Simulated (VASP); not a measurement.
# CaNi2 (Fd-3m) in VASP: further runs, part 3 of 3

VASP 6.6.1. Earlier steps stand in the parts before.

## (4) Single point, r2SCAN (14.11 Å³/atom)

This run uses another cell than the first one, of 14.11 Å³/atom.

Input file POSCAR:

```
CaNi2
1.0
    0.0000000000      3.4848864489      3.4848864489
    3.4848864489      0.0000000000      3.4848864489
    3.4848864489      3.4848864489      0.0000000000
Ca Ni
2 4
Direct
    0.0000000000      0.0000000000      0.0000000000
    0.2500000000      0.2500000000      0.2500000000
    0.6250000000      0.6250000000      0.6250000000
    0.1250000000      0.6250000000      0.6250000000
    0.6250000000      0.1250000000      0.6250000000
    0.6250000000      0.6250000000      0.1250000000
```

Input file INCAR.step1:

```
PREC     = Accurate       # precision mode
ENCUT    = 520            # plane-wave cutoff, eV
ISMEAR   = 0              # smearing method
SIGMA    = 0.1            # smearing width, eV
LREAL    = F              # projectors in reciprocal space
LASPH    = T              # aspherical terms in the spheres
NELM     = 100            # most SCF steps
NBANDS   = 39             # bands
GGA      = PE             # functional
ALGO     = Normal         # electronic algorithm
EDIFF    = 1E-4           # SCF threshold, eV
LWAVE    = T              # write WAVECAR
LCHARG   = F              # write CHGCAR
```

Input file INCAR.step2:

```
PREC     = Accurate       # precision mode
ENCUT    = 520            # plane-wave cutoff, eV
EDIFF    = 1E-6           # SCF threshold, eV
ISMEAR   = 0              # smearing method
SIGMA    = 0.1            # smearing width, eV
LREAL    = F              # projectors in reciprocal space
LASPH    = T              # aspherical terms in the spheres
NELM     = 100            # most SCF steps
ALGO     = Normal         # electronic algorithm
ISIF     = 2              # what is computed and relaxed
LWAVE    = F              # write WAVECAR
LCHARG   = T              # write CHGCAR
METAGGA  = R2SCAN         # meta-GGA
LMIXTAU  = T            
LELF     = T              # ELF
LVHAR    = T            
NBANDS   = 39             # bands
ISTART   = 1
```

Input file KPOINTS:

```
regular mesh
0
Gamma
  10 10 10
```

Potentials or basis: VASP PAW PBE potentials, release 64 (Ca_sv, Ni).

On the command line:

```sh
> cat potpaw_PBE.64/Ca_sv/POTCAR potpaw_PBE.64/Ni/POTCAR > POTCAR
> cp INCAR.step1 INCAR
> mpirun -np 1 vasp_std > vasp.out
> cp INCAR.step2 INCAR
> mpirun -np 1 vasp_std > vasp.out
```

OUTCAR:

```text
PREC = Accurate
   ENCUT = 520
   EDIFF = 1E-6
   ISMEAR = 0
   LREAL = F
   LASPH = T
   NELM = 100
   ISIF = 2
   METAGGA = R2SCAN
   ISTART = 1

 ion  position               nearest neighbor table
   1  0.000  0.000  0.000-   5 2.89   6 2.89   4 2.89   6 2.89   4 2.89   5 2.89   3 2.89   3 2.89
                             3 2.89   4 2.89   5 2.89   6 2.89   2 3.02   2 3.02   2 3.02   2 3.02
   2  0.250  0.250  0.250-   4 2.89   5 2.89   4 2.89   6 2.89   5 2.89   6 2.89   3 2.89   6 2.89
                             3 2.89   3 2.89   4 2.89   5 2.89   1 3.02   1 3.02   1 3.02   1 3.02
   3  0.625  0.625  0.625-   4 2.46   5 2.46   6 2.46   6 2.46   5 2.46   4 2.46   1 2.89   2 2.89
                             1 2.89   2 2.89   1 2.89   2 2.89
   4  0.125  0.625  0.625-   3 2.46   6 2.46   5 2.46   3 2.46   5 2.46   6 2.46   2 2.89   1 2.89
                             2 2.89   1 2.89   1 2.89   2 2.89
   5  0.625  0.125  0.625-   3 2.46   6 2.46   3 2.46   4 2.46   6 2.46   4 2.46   1 2.89   2 2.89
                             1 2.89   2 2.89   1 2.89   2 2.89
   6  0.625  0.625  0.125-   3 2.46   3 2.46   4 2.46   5 2.46   5 2.46   4 2.46   1 2.89   2 2.89
                             1 2.89   2 2.89   1 2.89   2 2.89

  LATTYP: Found a face centered cubic cell.
 ALAT       =     6.9697728978

  Lattice vectors:

 A1 = (   0.0000000000,   3.4848864489,   3.4848864489)
 A2 = (   3.4848864489,   0.0000000000,   3.4848864489)
 A3 = (   3.4848864489,   3.4848864489,   0.0000000000)

Analysis of symmetry for initial positions (statically):
=====================================================================
 Subroutine PRICEL returns:
 Original cell was already a primitive cell.

 Routine SETGRP: Setting up the symmetry group for a
 face centered cubic supercell.

 Subroutine GETGRP returns: Found 48 space group operations
 (whereof 24 operations were pure point group operations)
 out of a pool of 48 trial point group operations.

The static configuration has the point symmetry T_d .
 The point group associated with its full space group is O_h .

Analysis of symmetry for dynamics (positions and initial velocities):
=====================================================================
 Subroutine PRICEL returns:
 Original cell was already a primitive cell.

 Routine SETGRP: Setting up the symmetry group for a
 face centered cubic supercell.

 Subroutine GETGRP returns: Found 48 space group operations
 (whereof 24 operations were pure point group operations)
 out of a pool of 48 trial point group operations.

The dynamic configuration has the point symmetry T_d .
 The point group associated with its full space group is O_h .

 Subroutine INISYM returns: Found 48 space group operations
 (whereof 24 operations are pure point group operations),
 and found     1 'primitive' translations

----------------------------------------------------------------------------------------

                                     Primitive cell

  volume of cell :      84.6439

  direct lattice vectors                    reciprocal lattice vectors
     0.000000000  3.484886449  3.484886449    -0.143476698  0.143476698  0.143476698
     3.484886449  0.000000000  3.484886449     0.143476698 -0.143476698  0.143476698
     3.484886449  3.484886449  0.000000000     0.143476698  0.143476698 -0.143476698

  length of vectors
     4.928373679  4.928373679  4.928373679     0.248508930  0.248508930  0.248508930

  position of ions in fractional coordinates (direct lattice)
     0.000000000  0.000000000  0.000000000
     0.250000000  0.250000000  0.250000000
[... 67 lines left out ...]
   k-points           NKPTS =     47   k-points in BZ     NKDIM =     47   number of bands    NBANDS=     39
   number of dos      NEDOS =    301   number of ions     NIONS =      6
   total plane-waves  NPLWV =  64000
   dimension x,y,z NGX =    40 NGY =   40 NGZ =   40
   dimension x,y,z NGXF=    80 NGYF=   80 NGZF=   80
   ions per type =               2   4
   NGX,Y,Z   is equivalent  to a cutoff of  13.49, 13.49, 13.49 a.u.
   NGXF,Y,Z  is equivalent  to a cutoff of  26.99, 26.99, 26.99 a.u.
 SYSTEM =  unknown system
   PREC   = accura    normal or accurate (medium, high low for compatibility)
   ISTART =      1    job   : 0-new  1-cont  2-samecut
   ICHARG =      0    charge: 1-file 2-atom 10-const
   ISPIN  =      1    spin polarized calculation?
   LNONCOLLINEAR =      F non collinear calculations
   LSORBIT =      F    spin-orbit coupling
   LASPH  =      T    aspherical Exc in radial PAW
   ENCUT  =  520.0 eV  38.22 Ry    6.18 a.u.   9.16  9.16  9.16*2*pi/ulx,y,z
   NELM   =    100;   NELMIN=  2; NELMDL=  0     # of ELM steps
   EDIFF  = 0.1E-05   stopping-criterion for ELM
   LREAL  =      F    real-space projection
   EDIFFG = 0.1E-04   stopping-criterion for IOM
   NSW    =      0    number of steps for IOM
   IBRION =     -1    ionic relax: 0-MD 1-quasi-New 2-CG
   NFREE  =      0    steps in history (QN), initial steepest desc. (CG)
   ISIF   =      2    stress and relaxation
   ISYM   =      2    0-nonsym 1-usesym 2-fastsym
   POTIM  = 0.5000    time-step for ionic-motion
   TEBEG  =    0.0;   TEEND  =   0.0 temperature during run
   PSTRESS=    0.0 pullay stress
   NELECT =      60.0000    total number of electrons
   NUPDOWN=      -1.0000    fix difference up-down
   EMIN   =  10.00;   EMAX   =-10.00  energy-range for DOS
   EFERMI =   0.00;   METHOD = LEGACY
   ISMEAR =     0;   SIGMA  =   0.10  broadening in eV -4-tet -1-fermi 0-gaus
   EFERMI_NEDOS =   21; number of points for ismear=-14 and -15
   IALGO  =     38    algorithm
   IMIX   =      4    mixing-type and parameters
     AMIX     =   0.40;   BMIX     =  1.00
     AMIX_MAG =   1.60;   BMIX_MAG =  1.00
  volume/ion in A,a.u.               =      14.11        95.20
  Fermi-wavevector in a.u.,A,eV,Ry     =   1.459688  2.758410 28.989773  2.130688
  Thomas-Fermi vector in A             =   2.576225
   LORBIT       =      0    0 simple, 1 ext, 2 COOP (PROOUT), +10 PAW based schemes
   METAGGA = R2SCAN    functional components
   LHFCALC =     F    Hartree Fock is set to
   AEXX    =    0.0000 exact exchange contribution
   IVDW    =     0    specifies the selected vdW correction
   LEPSILON=     F    determine dielectric tensor
   LRPA    =     F    only Hartree local field effects (RPA)
 non-spin polarized calculation
 Gauss-broadening in eV      SIGMA  =   0.10
  energy-cutoff  :      520.00
  volume of cell :       84.64
 maximum number of plane-waves:      2301
 NGX is ok and might be reduce to    40
   NGX = 19   NGY = 19   NGZ = 19

 number of electron      60.0000013 magnetization

 Free energy of the ion-electron system (eV)
  ---------------------------------------------------
  ext. energy  EPLUGINS =         0.00000000
  ---------------------------------------------------
  free energy    TOTEN  =       -62.45226671 eV

  energy without entropy =      -62.42512605  energy(sigma->0) =      -62.43869638

 E-fermi :   7.2585     XC(G=0): -12.6656

 val. band max:        7.2551541913   @ k =   0.3000   0.1000   0.0000
 cond. band min:       7.2595589088   @ k =  -0.2000   0.1000   0.0000
 fundamental gap:      0.0044047175
 Fermi energy:         7.2584678682

 k-point     1 :       0.0000    0.0000    0.0000
  band No.  band energies     occupation
      1     -34.7806      2.00000
      2     -34.5654      2.00000
      3     -15.1549      2.00000
      4     -15.1549      2.00000
      5     -15.1549      2.00000
      6     -14.7494      2.00000
[... 997 lines left out ...]
     38      12.1739      0.00000
     39      12.4421      0.00000

 [... further k-points ...]

------------------------ aborting loop because EDIFF is reached ----------------------------------------

  FORCE on cell =-STRESS in cart. coord.  units (eV):
  Direction    XX          YY          ZZ          XY          YZ          ZX
  --------------------------------------------------------------------------------------
  -------------------------------------------------------------------------------------
  Total        4.0896576      4.0896576      4.0896576      0.0000000      0.0000000     -0.0000000
  in kB       77.4108161     77.4108161     77.4108161      0.0000000      0.0000000     -0.0000000
  external PRESSURE =      77.4108161 kB  Pullay stress =       0.0000000 kB

 VOLUME and BASIS-vectors are now :
 -----------------------------------------------------------------------------
  energy-cutoff  :      520.00
  volume of cell :       84.64
      direct lattice vectors                 reciprocal lattice vectors
     0.000000000  3.484886449  3.484886449    -0.143476698  0.143476698  0.143476698
     3.484886449  0.000000000  3.484886449     0.143476698 -0.143476698  0.143476698
     3.484886449  3.484886449  0.000000000     0.143476698  0.143476698 -0.143476698

 POSITION                                       TOTAL-FORCE (eV/Angst)
 -----------------------------------------------------------------------------------
      0.00000      0.00000      0.00000         0.000000      0.000000      0.000000
      1.74244      1.74244      1.74244        -0.000000      0.000000     -0.000000
      4.35611      4.35611      4.35611        -0.000000     -0.000000     -0.000000
      4.35611      2.61366      2.61366        -0.000000     -0.000000     -0.000000
      2.61366      4.35611      2.61366        -0.000000     -0.000000     -0.000000
      2.61366      2.61366      4.35611        -0.000000     -0.000000     -0.000000
 -----------------------------------------------------------------------------------
    total drift:                                0.000000      0.000000      0.000000

  FREE ENERGIE OF THE ION-ELECTRON SYSTEM (eV)
  ---------------------------------------------------
  free  energy   TOTEN  =       -62.4522667137 eV

  energy  without entropy=      -62.4251260460  energy(sigma->0) =      -62.43869638
```

Run time: 8.9 min. Hardware: 1 thread of Intel Xeon 6975P-C (Granite Rapids), shared host; peak memory 0.33 GiB.

Results:

- Free energy: -62.4523 eV
- Pressure: 7.7 GPa
- Band gap on the k mesh: zero (bands 30 and 31 overlap by 0.55 eV)

Levels at points of the mesh, in eV from the Fermi level:
| k point | band 28 | band 29 | band 30 | band 31 | band 32 | band 33 |
| --- | --- | --- | --- | --- | --- | --- |
| (0.00, 0.00, 0.00) | 0.15 | 0.15 | 0.40 | 0.40 | 0.59 | 0.59 |
| (0.50, 0.00, 0.00) | -0.76 | -0.76 | 0.15 | 1.21 | 1.84 | 1.84 |
| (0.50, 0.50, 0.00) | -0.84 | -0.82 | -0.82 | 0.80 | 0.80 | 1.80 |

Caveat: the cell stands under pressure; the PAW data sets were made with another functional, which shifts forces and pressure a little. Spin polarisation is off, so any magnetic state and its effect on volume and gap are missing.

## (5) Single point, r2SCAN (14.56 Å³/atom)

This run uses another cell than the first one, of 14.56 Å³/atom.

POSCAR: that of step 4 with these lines changed.

```diff
@@ -2,5 +2,5 @@
 1.0
-    0.0000000000      3.4848864489      3.4848864489
-    3.4848864489      0.0000000000      3.4848864489
-    3.4848864489      3.4848864489      0.0000000000
+    0.0000000000      3.5215721601      3.5215721601
+    3.5215721601      0.0000000000      3.5215721601
+    3.5215721601      3.5215721601      0.0000000000
 Ca Ni
```

Input file INCAR.step1:

```
SYSTEM = CaNi2
PREC = Accurate ; ENCUT = 520
ISMEAR = 0 ; SIGMA = 0.1
LREAL = .FALSE. ; LASPH = .TRUE.
NELM = 80 ; NBANDS = 39
GGA = PE ; ALGO = Normal
EDIFF = 1E-4 ; LWAVE = .TRUE.
LCHARG = .FALSE.
```

Input file INCAR.step2:

```
SYSTEM = CaNi2
PREC = Accurate ; ENCUT = 520
EDIFF = 1E-7 ; ISMEAR = 0
SIGMA = 0.1 ; LREAL = .FALSE.
LASPH = .TRUE. ; NELM = 80
ALGO = Normal ; ISIF = 2
LWAVE = .FALSE. ; LCHARG = .FALSE.
METAGGA = R2SCAN ; LMIXTAU = .TRUE.
NBANDS = 39 ; ISTART = 1
```

Input file KPOINTS:

```
regular mesh
0
G
  10 10 10
  0 0 0
```

On the command line:

```sh
> cat potpaw_PBE.64/Ca_sv/POTCAR potpaw_PBE.64/Ni/POTCAR > POTCAR
> cp INCAR.step1 INCAR
> mpirun -np 1 vasp_std > vasp.out
> cp INCAR.step2 INCAR
> mpirun -np 1 vasp_std > vasp.out
```

Wall time 10 min (1 thread of Intel Xeon 6975P-C (Granite Rapids), shared host); peak memory 0.34 GiB.

It converged, with:

| Item | Value |
| --- | --- |
| Free energy | -62.5496 eV |
| Pressure | 3.8 GPa |
| Band gap on the k mesh | zero (bands 30 and 31 overlap by 0.61 eV) |

Levels at points of the mesh, in eV from the Fermi level:
| k point | band 26 | band 27 | band 28 | band 29 | band 30 | band 31 | band 32 | band 33 | band 34 | band 35 |
| --- | --- | --- | --- | --- | --- | --- | --- | --- | --- | --- |
| (0.00, 0.00, 0.00) | -0.83 | 0.15 | 0.15 | 0.15 | 0.47 | 0.47 | 0.59 | 0.59 | 0.59 | 0.84 |
| (0.50, 0.00, 0.00) | -0.89 | -0.89 | -0.72 | -0.72 | 0.15 | 1.18 | 1.80 | 1.80 | 1.87 | 1.87 |
| (0.50, 0.50, 0.00) | -1.54 | -0.80 | -0.80 | -0.78 | -0.78 | 0.78 | 0.78 | 1.72 | 1.72 | 3.52 |

Caveat: the cell stands under pressure; the PAW data sets were made with another functional, which shifts forces and pressure a little. Spin polarisation is off, so any magnetic state and its effect on volume and gap are missing.

## (6) The runs side by side

| cell | gap on the mesh (eV) | pressure (GPa) |
| --- | --- | --- |
| a = 4.821 Å, angles 60.0°, 6 atoms | none | 17.8 |
| a = 4.875 Å, angles 60.0°, 6 atoms | none | 12.3 |
| a = 4.928 Å, angles 60.0°, 6 atoms | none | 7.7 |
| a = 4.980 Å, angles 60.0°, 6 atoms | none | 3.8 |

Alike in all rows: task single point; level r2SCAN; potentials or basis VASP PAW PBE potentials, release 64 (Ca_sv, Ni); no spin polarisation; k mesh 10 × 10 × 10; cutoff (eV) 520; smearing gaussian 0.1 eV.

Caveats: the cell stands under pressure; the PAW data sets were made with another functional, which shifts forces and pressure a little.

Total energies depend on the potentials used, so only differences within one code and one set of settings carry meaning.

The gap in the log of VASP goes by the Fermi energy; the results here count the filled bands.